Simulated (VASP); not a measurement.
# ScZn3 (Fm-3m) in VASP: further runs, part 2 of 2

VASP 6.6.1. Earlier steps stand in the parts before.

### 3 Single point, PBEsol

This run uses another cell than the first one, of 14.54 Å³/atom.

File INCAR:

```
SYSTEM = ScZn3
  ALGO = Normal
  EDIFF = 1E-6
  ENCUT = 500
  GGA = PS
  GGA_COMPAT = .False.
  ISIF = 2
  ISMEAR = -1
  LASPH = .True.
  LCHARG = .False.
  LREAL = .False.
  LWAVE = .False.
  NBANDS = 32
  NELM = 120
  PREC = Accurate
  SIGMA = 0.1
```

File KPOINTS:

```
k-points
0
Gamma
  6 6 6
  0 0 0
```

File POSCAR:

```
ScZn3
1.0
    0.0000000000      3.0754190099      3.0754190099
    3.0754190099      0.0000000000      3.0754190099
    3.0754190099      3.0754190099      0.0000000000
Sc Zn
1 3
Direct
    0.0000000000      0.0000000000      0.0000000000
    0.2500000000      0.2500000000      0.2500000000
    0.7500000000      0.7500000000      0.7500000000
    0.5000000000      0.5000000000      0.5000000000
```

Potentials or basis: VASP PAW PBE potentials, release 64 (Sc_sv, Zn).

Started as:

```bash
cat potpaw_PBE.64/Sc_sv/POTCAR potpaw_PBE.64/Zn/POTCAR > POTCAR
mpirun -np 1 vasp_std > vasp.out
```

OUTCAR:

```text
SYSTEM = ScZn3
   EDIFF = 1E-6
   ENCUT = 500
   GGA = PS
   ISIF = 2
   ISMEAR = -1
   LASPH = .True.
   LREAL = .False.
   NELM = 120
   PREC = Accurate

 ion  position               nearest neighbor table
   1  0.000  0.000  0.000-   3 2.66   3 2.66   3 2.66   2 2.66   3 2.66   2 2.66   2 2.66   2 2.66
                             4 3.08   4 3.08   4 3.08   4 3.08   4 3.08   4 3.08
   2  0.250  0.250  0.250-   1 2.66   1 2.66   1 2.66   1 2.66   4 2.66   4 2.66   4 2.66   4 2.66

   3  0.750  0.750  0.750-   4 2.66   4 2.66   4 2.66   1 2.66   4 2.66   1 2.66   1 2.66   1 2.66

   4  0.500  0.500  0.500-   2 2.66   2 2.66   2 2.66   2 2.66   3 2.66   3 2.66   3 2.66   3 2.66
                             1 3.08   1 3.08   1 3.08   1 3.08   1 3.08   1 3.08

  LATTYP: Found a face centered cubic cell.
 ALAT       =     6.1508380198

  Lattice vectors:

 A1 = (   0.0000000000,   3.0754190099,   3.0754190099)
 A2 = (   3.0754190099,   0.0000000000,   3.0754190099)
 A3 = (   3.0754190099,   3.0754190099,   0.0000000000)

Analysis of symmetry for initial positions (statically):
=====================================================================
 Subroutine PRICEL returns:
 Original cell was already a primitive cell.

 Routine SETGRP: Setting up the symmetry group for a
 face centered cubic supercell.

 Subroutine GETGRP returns: Found 48 space group operations
 (whereof 48 operations were pure point group operations)
 out of a pool of 48 trial point group operations.

The static configuration has the point symmetry O_h .

Analysis of symmetry for dynamics (positions and initial velocities):
=====================================================================
 Subroutine PRICEL returns:
 Original cell was already a primitive cell.

 Routine SETGRP: Setting up the symmetry group for a
 face centered cubic supercell.

 Subroutine GETGRP returns: Found 48 space group operations
 (whereof 48 operations were pure point group operations)
[... 113 lines left out ...]
   EFERMI_NEDOS =   21; number of points for ismear=-14 and -15
   IALGO  =     38    algorithm
   IMIX   =      4    mixing-type and parameters
     AMIX     =   0.40;   BMIX     =  1.00
     AMIX_MAG =   1.60;   BMIX_MAG =  1.00
  volume/ion in A,a.u.               =      14.54        98.15
  Fermi-wavevector in a.u.,A,eV,Ry     =   1.524731  2.881323 31.630877  2.324804
  Thomas-Fermi vector in A             =   2.632998
   LORBIT       =      0    0 simple, 1 ext, 2 COOP (PROOUT), +10 PAW based schemes
   GGA     = PS    functional components
   LHFCALC =     F    Hartree Fock is set to
   AEXX    =    0.0000 exact exchange contribution
   IVDW    =     0    specifies the selected vdW correction
   LEPSILON=     F    determine dielectric tensor
   LRPA    =     F    only Hartree local field effects (RPA)
 non-spin polarized calculation
  energy-cutoff  :      500.00
  volume of cell :       58.18
 maximum number of plane-waves:      1492
   NGX = 15   NGY = 15   NGZ = 15

 number of electron      47.0000024 magnetization

 Free energy of the ion-electron system (eV)
  ---------------------------------------------------
  ext. energy  EPLUGINS =         0.00000000
  ---------------------------------------------------
  free energy    TOTEN  =       -12.54867126 eV

  energy without entropy =      -12.50381733  energy(sigma->0) =      -12.52624429

 E-fermi :   4.3482     XC(G=0): -12.0777

 val. band max:        4.2926795973   @ k =  -0.1667   0.1667   0.0000
 cond. band min:       4.5717877049   @ k =   0.5000   0.1667   0.0000
 fundamental gap:      0.2791081076
 Fermi energy:         4.3481538807

 k-point     1 :       0.0000    0.0000    0.0000
  band No.  band energies     occupation
      1     -44.7136      2.00000
      2     -23.5236      2.00000
      3     -23.5236      2.00000
      4     -23.5236      2.00000
      5      -5.5855      2.00000
      6      -3.9048      2.00000
[... 549 lines left out ...]
     31      11.7235      0.00000
     32      13.0350      0.00000

------------------------ aborting loop because EDIFF is reached ----------------------------------------

  FORCE on cell =-STRESS in cart. coord.  units (eV):
  Direction    XX          YY          ZZ          XY          YZ          ZX
  --------------------------------------------------------------------------------------
  -------------------------------------------------------------------------------------
  Total        2.0677307      2.0677307      2.0677307     -0.0000000      0.0000000      0.0000000
  in kB       56.9457977     56.9457977     56.9457977     -0.0000000      0.0000000      0.0000000
  external PRESSURE =      56.9457977 kB  Pullay stress =       0.0000000 kB

 VOLUME and BASIS-vectors are now :
 -----------------------------------------------------------------------------
  energy-cutoff  :      500.00
  volume of cell :       58.18
      direct lattice vectors                 reciprocal lattice vectors
     0.000000000  3.075419010  3.075419010    -0.162579472  0.162579472  0.162579472
     3.075419010  0.000000000  3.075419010     0.162579472 -0.162579472  0.162579472
     3.075419010  3.075419010  0.000000000     0.162579472  0.162579472 -0.162579472

 POSITION                                       TOTAL-FORCE (eV/Angst)
 -----------------------------------------------------------------------------------
      0.00000      0.00000      0.00000        -0.000000     -0.000000     -0.000000
      1.53771      1.53771      1.53771         0.000000      0.000000      0.000000
      4.61313      4.61313      4.61313        -0.000000     -0.000000      0.000000
      3.07542      3.07542      3.07542        -0.000000     -0.000000     -0.000000
 -----------------------------------------------------------------------------------
    total drift:                                0.000000     -0.000000      0.000000

  FREE ENERGIE OF THE ION-ELECTRON SYSTEM (eV)
  ---------------------------------------------------
  free  energy   TOTEN  =       -12.5486712570 eV

  energy  without entropy=      -12.5038173255  energy(sigma->0) =      -12.52624429
```

OSZICAR:

```text
N       E                     dE             d eps       ncg     rms          rms(c)
DAV:   1     0.351625219950E+03    0.35163E+03   -0.20901E+04  1024   0.207E+03
DAV:   2     0.108045852999E+02   -0.34082E+03   -0.32938E+03  1024   0.474E+02
DAV:   3    -0.134656459154E+02   -0.24270E+02   -0.23994E+02  1240   0.145E+02
DAV:   4    -0.138743426276E+02   -0.40870E+00   -0.40834E+00  1128   0.189E+01
DAV:   5    -0.138824619377E+02   -0.81193E-02   -0.81182E-02  1320   0.266E+00    0.107E+01
DAV:   6    -0.126162749012E+02    0.12662E+01   -0.40871E+00  1344   0.311E+01    0.480E+00
DAV:   7    -0.125710526134E+02    0.45222E-01   -0.36649E-01  1408   0.859E+00    0.196E+00
DAV:   8    -0.125537083182E+02    0.17344E-01   -0.37969E-02  1440   0.520E+00    0.118E+00
DAV:   9    -0.125486211480E+02    0.50872E-02   -0.88704E-03  1232   0.125E+00    0.819E-02
DAV:  10    -0.125486707584E+02   -0.49610E-04   -0.13819E-03  1320   0.536E-01    0.467E-02
DAV:  11    -0.125486730667E+02   -0.23083E-05   -0.14147E-04  1296   0.461E-01    0.259E-02
DAV:  12    -0.125486710557E+02    0.20110E-05   -0.56228E-05  1392   0.126E-01    0.422E-03
DAV:  13    -0.125486712570E+02   -0.20130E-06   -0.65404E-06  1144   0.776E-02
   1 F= -.12548671E+02 E0= -.12526244E+02  d E =-.448539E-01
```

It took 58 s on 1 thread of AMD EPYC 7R13, shared host; peak memory 0.15 GiB.

Results:

```yaml
Free_energy: -12.5487 eV
Pressure: 5.7 GPa
Band_gap_on_the_k_mesh: zero (an odd number of electrons rules out a gap without spin polarisation)
```

Caveat: the cell stands under pressure; the PAW data sets were made with another functional, which shifts forces and pressure a little.

### 4 Single point, PBEsol

This run uses another cell than the first one, of 14.94 Å³/atom.

File INCAR:

```
SYSTEM = ScZn3
PREC = Accurate
ENCUT = 500
EDIFF = 1E-6
ISMEAR = -1
SIGMA = 0.1
LREAL = .FALSE.
LASPH = .TRUE.
NELM = 120
ALGO = Normal
ISIF = 2
LWAVE = .FALSE.
LCHARG = .FALSE.
GGA = PS
NBANDS = 32
GGA_COMPAT = .FALSE.
```

File KPOINTS:

```
Automatic mesh
0
G
  6 6 6
  0 0 0
```

File POSCAR:

```
ScZn3
1.0
    0.0000000000      3.1028795612      3.1028795612
    3.1028795612      0.0000000000      3.1028795612
    3.1028795612      3.1028795612      0.0000000000
Sc Zn
1 3
Direct
    0.0000000000      0.0000000000      0.0000000000
    0.2500000000      0.2500000000      0.2500000000
    0.7500000000      0.7500000000      0.7500000000
    0.5000000000      0.5000000000      0.5000000000
```

Started as:

```bash
cat potpaw_PBE.64/Sc_sv/POTCAR potpaw_PBE.64/Zn/POTCAR > POTCAR
mpirun -np 1 vasp_std > vasp.out
```

It took 52 s on 1 thread of AMD EPYC 7R13, shared host; peak memory 0.15 GiB.

The run converged. Its results:

* Free energy: -12.5911 eV
* Pressure: 2.7 GPa
* Band gap on the k mesh: zero (an odd number of electrons rules out a gap without spin polarisation)

Levels at points of the mesh, in eV from the Fermi level:
```tsv
k point	band 21	band 22	band 23	band 24	band 25	band 26	band 27	band 28
(0.00, 0.00, 0.00)	-0.87	-0.87	-0.87	1.65	1.65	1.81	3.04	3.04
(0.50, 0.00, 0.00)	-6.09	-1.24	-1.24	1.26	1.44	1.71	1.71	2.73
(0.50, 0.50, 0.00)	-5.30	-2.78	-1.80	-1.80	1.50	1.72	1.72	1.91
```

Caveat: the PAW data sets were made with another functional, which shifts forces and pressure a little.

### 5 Overview

| cell | gap on the mesh (eV) | pressure (GPa) |
| --- | --- | --- |
| a = 4.310 Å, angles 60.0°, 4 atoms | none | 9.1 |
| a = 4.349 Å, angles 60.0°, 4 atoms | none | 5.7 |
| a = 4.388 Å, angles 60.0°, 4 atoms | none | 2.7 |

Alike in all rows: task single point; level PBEsol; potentials or basis VASP PAW PBE potentials, release 64 (Sc_sv, Zn); no spin polarisation; k mesh 6 × 6 × 6; cutoff (eV) 500; smearing fermi-dirac 0.1 eV.

Caveats: the PAW data sets were made with another functional, which shifts forces and pressure a little; the cell stands under pressure (at least some runs).

Total energies depend on the potentials used, so only differences within one code and one set of settings carry meaning.

The gap in the log of VASP goes by the Fermi energy; the results here count the filled bands.